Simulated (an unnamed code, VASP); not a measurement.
# Cross-check of GeS between VASP and the unnamed code, part 2 of 2

Aim: how closely do two programs agree when they are given the same cell, functional and k mesh? Of the first pair: The structure shown is the start of the unnamed-code relaxation below; VASP solves that cell, so the two are compared at the walk's first step.

VASP 6.6.1 and the unnamed code.

So far: The structure; the unnamed code: relaxation, PBE with D3(BJ); VASP: single point, PBE with D3(BJ), start cell, pair 1.

**3. VASP: single point, PBE with D3(BJ), start cell, pair 1 (continued)**

Level of this step: PBE with D3(BJ); plane waves and PAW (S, Ge_d) (VASP).

Numbers of over 12 decimals in the logs are rounded to 6 here.

Parts of OUTCAR (step 3):

```text
ion  position               nearest neighbor table
   1  0.848  0.250  0.496-   7 2.48   8 2.50   8 2.50
   2  0.652  0.750  0.996-   8 2.48   7 2.50   7 2.50
   3  0.348  0.250  0.004-   5 2.48   6 2.50   6 2.50
   4  0.152  0.750  0.504-   6 2.48   5 2.50   5 2.50
   5  0.127  0.250  0.126-   3 2.48   4 2.50   4 2.50
   6  0.373  0.750  0.626-   4 2.48   3 2.50   3 2.50
   7  0.627  0.250  0.374-   1 2.48   2 2.50   2 2.50
   8  0.873  0.750  0.874-   2 2.48   1 2.50   1 2.50

  LATTYP: Found a simple orthorhombic cell.
 ALAT       =     3.7920900000
 B/A-ratio  =     1.1174225823
 C/A-ratio  =     2.8946778689

 Subroutine GETGRP returns: Found  8 space group operations
 (whereof  2 operations were pure point group operations)

The static configuration has the point symmetry S_2 .
 The point group associated with its full space group is D_2h.

 Found    196 irreducible k-points:

   k-points           NKPTS =    196   k-points in BZ     NKDIM =    196   number of bands    NBANDS=     49

   dimension x,y,z NGX =    72 NGY =   28 NGZ =   28
   dimension x,y,z NGXF=   144 NGYF=   56 NGZF=   56

   ENCUT  =  410.0 eV  30.13 Ry    5.49 a.u.  18.12  6.26  7.00*2*pi/ulx,y,z

   NELECT =      80.0000    total number of electrons

 k-points in reciprocal lattice and weights: Automatic mesh
   0.00000000  0.00000000  0.00000000       0.001
   0.16666667  0.00000000  0.00000000       0.002
   0.33333333  0.00000000  0.00000000       0.002
   0.50000000  0.00000000  0.00000000       0.001
   0.00000000  0.08333333  0.00000000       0.002
   0.16666667  0.08333333  0.00000000       0.005
   0.33333333  0.08333333  0.00000000       0.005
   0.50000000  0.08333333  0.00000000       0.002
   0.00000000  0.16666667  0.00000000       0.002
[...]
0.33333333  0.50000000  0.50000000       0.002
   0.50000000  0.50000000  0.50000000       0.001

 average (electrostatic) potential at core
       1 -87.1203       2 -87.1203       3 -87.1203       4 -87.1203       5 -74.8279
       6 -74.8279       7 -74.8279       8 -74.8279

 E-fermi :   4.6952

 k-point     1 :       0.0000    0.0000    0.0000
  band No.  band energies     occupation
    ...
     36       2.4295      2.00000
     37       2.4947      2.00000
     38       3.1504      2.00000
     39       3.7117      2.00000
     40       4.0611      2.00000
     41       5.2408      0.00000
     42       6.9589      0.00000
     43       6.9717      0.00000
     44       7.2287      0.00000
     45       7.4968      0.00000
    ...

 k-point     2 :       0.1667    0.0000    0.0000
  band No.  band energies     occupation
    ...
     36       2.4057      2.00000
     37       2.4706      2.00000
     38       2.9606      2.00000
     39       3.7422      2.00000
     40       4.0458      2.00000
     41       5.5166      0.00000
     42       6.9085      0.00000
     43       6.9158      0.00000
     44       7.2236      0.00000
     45       7.5657      0.00000
    ...

 k-point     3 :       0.3333    0.0000    0.0000
  band No.  band energies     occupation
    ...
     36       2.3670      2.00000
     37       2.4029      2.00000
     38       2.6254      2.00000
     39       3.8207      2.00000
     40       3.9972      2.00000
     41       6.1002      0.00000
     42       6.8258      0.00000
     43       6.8414      0.00000
     44       7.0695      0.00000
     45       7.7238      0.00000
    ...

 Edisp (eV)   -2.58525

  Total      -3.67108    -3.37887    -1.63709     0.00000     0.00000     0.00000
  in kB     -33.34652   -30.69227   -14.87060     0.00000     0.00000     0.00000
  external pressure =      -26.30 kB  Pullay stress =        0.00 kB

  energy-cutoff  :      410.00
  volume of cell :      176.38
      direct lattice vectors                 reciprocal lattice vectors
    10.976879000  0.000000000  0.000000000     0.091100576  0.000000000  0.000000000
     0.000000000  3.792090000  0.000000000     0.000000000  0.263706821  0.000000000
     0.000000000  0.000000000  4.237367000     0.000000000  0.000000000  0.235995608

 POSITION                                       TOTAL-FORCE (eV/Angst)
 -----------------------------------------------------------------------------------
      9.31150      0.94802      2.10071        -0.094590      0.000000      0.022797
      7.15381      2.84407      4.21939         0.094590      0.000000      0.022797
      3.82307      0.94802      0.01798        -0.094590      0.000000     -0.022797
      1.66537      2.84407      2.13666         0.094590      0.000000     -0.022797
      1.39775      0.94802      0.53187         0.131057      0.000000      0.026708
      4.09069      2.84407      2.65055        -0.131057      0.000000      0.026708
      6.88619      0.94802      1.58682         0.131057      0.000000     -0.026708
      9.57913      2.84407      3.70550        -0.131057     -0.000000     -0.026708
 -----------------------------------------------------------------------------------
    total drift:                                0.000295      0.001060     -0.000418

  FREE ENERGIE OF THE ION-ELECTRON SYSTEM (eV)
  ---------------------------------------------------
  free  energy   TOTEN  =       -39.1808009106 eV

  energy  without entropy=      -39.1808009106  energy(sigma->0) =      -39.18080091

 total charge
# of ion       s       p       d       tot
------------------------------------------
    1        1.354   2.326   0.000   3.680
    2        1.354   2.326   0.000   3.680
    3        1.354   2.326   0.000   3.680
    4        1.354   2.326   0.000   3.680
    5        1.320   0.758  10.028  12.106
    6        1.320   0.758  10.028  12.106
    7        1.320   0.758  10.028  12.106
    8        1.320   0.758  10.028  12.106
--------------------------------------------------
tot         10.694  12.336  40.113  63.143

[... 3 further parts left out ...]
```

The run ends at a pressure of -2.63 GPa, with forces up to 0.13 eV/Å.

**4. Comparison**

Known differences besides the potentials themselves: the cutoff is 420 eV in the unnamed code and 410 eV in VASP. Total energies have different zeros and are not compared.

Forces (eV/Å; atoms numbered as in POSCAR):

| atom | unnamed code x, y, z | VASP x, y, z |
| --- | --- | --- |
| S1 | -0.094, 0.000, 0.025 | -0.095, 0.000, 0.023 |
| S2 | 0.094, 0.000, 0.025 | 0.095, 0.000, 0.023 |
| S3 | -0.094, 0.000, -0.025 | -0.095, 0.000, -0.023 |
| S4 | 0.094, 0.000, -0.025 | 0.095, 0.000, -0.023 |
| Ge5 | 0.127, 0.000, 0.030 | 0.131, 0.000, 0.027 |
| Ge6 | -0.127, 0.000, 0.030 | -0.131, 0.000, 0.027 |
| Ge7 | 0.127, 0.000, -0.030 | 0.131, 0.000, -0.027 |
| Ge8 | -0.127, 0.000, -0.030 | -0.131, 0.000, -0.027 |

The forces differ by 2.5 meV/Å r.m.s., which is 3.8 % of the r.m.s. force of 0.068 eV/Å (both taken over all components).

**5. The unnamed code: relaxation, PBE with D3(BJ)**

This run makes the geometry at which the two programs are then compared. The cell compared in this pair holds 174.23 Å³, against 176.38 Å³ for the pair before.

The structure compared here is the end of the unnamed-code relaxation.

This is the run of step 2 again, met here at its other cell.

**6. VASP: single point, PBE with D3(BJ), cell relaxed in part, pair 2**

The same cell, functional, mesh and smearing now go to VASP, with its own data sets.

File INCAR:

```
SYSTEM = GeS
PREC = Accurate
ENCUT = 500
EDIFF = 1E-06
NELM = 120
ISMEAR = 0
SIGMA = 0.02
LREAL = .FALSE.
ALGO = Normal
GGA = PE
IVDW = 12
NBANDS = 49
LORBIT = 11
LWAVE = .FALSE.
LCHARG = .FALSE.
ISIF = 2
LASPH = .TRUE.
GGA_COMPAT = .FALSE.
EFERMI = MIDGAP
KPAR = 2
```

File POSCAR:

```
GeS
1.0
   10.9768794676      0.0000000000      0.0000000000
    0.0000000000      3.7920895479      0.0000000000
    0.0000000000      0.0000000000      4.1857584781
S Ge
4 4
Direct
    0.8477221332      0.2500000000      0.4960206640
    0.6522778668      0.7500000000      0.9960206640
    0.3477221332      0.2500000000      0.0039793360
    0.1522778668      0.7500000000      0.5039793360
    0.1289433515      0.2500000000      0.1211263984
    0.3710566485      0.7500000000      0.6211263984
    0.6289433515      0.2500000000      0.3788736016
    0.8710566485      0.7500000000      0.8788736016
```

File KPOINTS:

```
Automatic mesh
0
Gamma
6 12 12
0 0 0
```

Potentials, in the order of the species: S and Ge_d (PBE family, release 64).

Launch:

```sh
mpirun -np 2 vasp_std
```

Log:

```text
[... set-up lines as in an earlier step ...]
 entering main loop
       N       E                     dE             d eps       ncg     rms          rms(c)
DAV:   1     0.918413315230E+03    0.91841E+03   -0.35803E+04 24455   0.350E+03
DAV:   2     0.148448087495E+03   -0.76997E+03   -0.73790E+03 19216   0.964E+02
DAV:   3    -0.222881336077E+02   -0.17074E+03   -0.16259E+03 22310   0.229E+02
DAV:   4    -0.369361949845E+02   -0.14648E+02   -0.14417E+02 23318   0.735E+01
[...]
DAV:  12    -0.366010718967E+02    0.10646E-04   -0.54248E-05 22378   0.313E-02    0.122E-02
DAV:  13    -0.366010736997E+02   -0.18030E-05   -0.12131E-05 20467   0.221E-02    0.652E-03
DAV:  14    -0.366010736441E+02    0.55610E-07   -0.12413E-06 14566   0.785E-03
   1 F= -.39196470E+02 E0= -.39196470E+02  d E =0.000000E+00
```

Parts of OUTCAR (step 6):

```text
 Edisp (eV)   -2.59540

  Total      -2.12025    -1.88374    -0.07542     0.00000     0.00000     0.00000
  in kB     -19.49689   -17.32204    -0.69351     0.00000     0.00000     0.00000
  external pressure =      -12.50 kB  Pullay stress =        0.00 kB

 POSITION                                       TOTAL-FORCE (eV/Angst)
 -----------------------------------------------------------------------------------
      9.30534      0.94802      2.07622        -0.001611     -0.000000     -0.002682
      7.15998      2.84407      4.16910         0.001611     -0.000000     -0.002682
      3.81690      0.94802      0.01666        -0.001611     -0.000000      0.002682
      1.67154      2.84407      2.10954         0.001611     -0.000000      0.002682
      1.41540      0.94802      0.50701         0.005955      0.000000     -0.002379
      4.07304      2.84407      2.59989        -0.005955     -0.000000     -0.002379
      6.90384      0.94802      1.58587         0.005955     -0.000000      0.002379
      9.56148      2.84407      3.67875        -0.005955      0.000000      0.002379
 -----------------------------------------------------------------------------------
    total drift:                               -0.000000      0.000000      0.000000

  FREE ENERGIE OF THE ION-ELECTRON SYSTEM (eV)
  ---------------------------------------------------
  free  energy   TOTEN  =       -39.1964704831 eV

  energy  without entropy=      -39.1964704831  energy(sigma->0) =      -39.19647048

[... 1 part as in an earlier step ...]

[... 2 further parts left out ...]
[key lines of the parts left out:]
E-fermi :   4.8078
```

The run ends at a pressure of -1.25 GPa, with forces up to 0.0064 eV/Å.

**7. Comparison**

What differs besides the data sets and the points named for the pairs above, as far as they apply: the cutoff is 420 eV in the unnamed code and 500 eV in VASP; the unnamed code's pressure holds a Pulay correction, VASP's none. Total energies have different zeros and are not compared.

The two programs side by side:

| quantity | unnamed code | VASP | difference |
| --- | --- | --- | --- |
| pressure (GPa) | -1.15 | -1.25 | +0.10 |
| gap on the k mesh (eV) | 1.057 | 1.051 | +0.006 |

The largest component of a force difference here is 6 meV/Å. A gap on the mesh is an upper bound, since the band edges may lie between its points.

**8. Results**

```json
{
  "r.m.s. force difference (single point, PBE with D3(BJ), start cell, pair 1)": "2.5 meV/Å",
  "difference in gap on the k mesh (single point, PBE with D3(BJ), cell relaxed in part, pair 2)": "0.0057 eV"
}
```

What this shows: The r.m.s. force difference is 2.5 meV/Å (single point, PBE with D3(BJ), start cell, pair 1), within the 12 meV/Å picked in this series as the mark of a large difference. How closely two codes agree says nothing of how well the functional describes the real material.

[Lines on the potential files, build, host, timing and source positions are cut from VASP's logs without a mark.]

[Logs are printed without paths, hosts, clocks, repeated set-up lines and the standing remarks that a program may print on its own settings, such as how far it seeks lower states.]

[Hosts, paths, dates, database ids (printed as entryN), source tags and the programs' standing remarks are cut or masked in the printed files.]

[VASP runs that did not converge can be left out without a line of their own.]
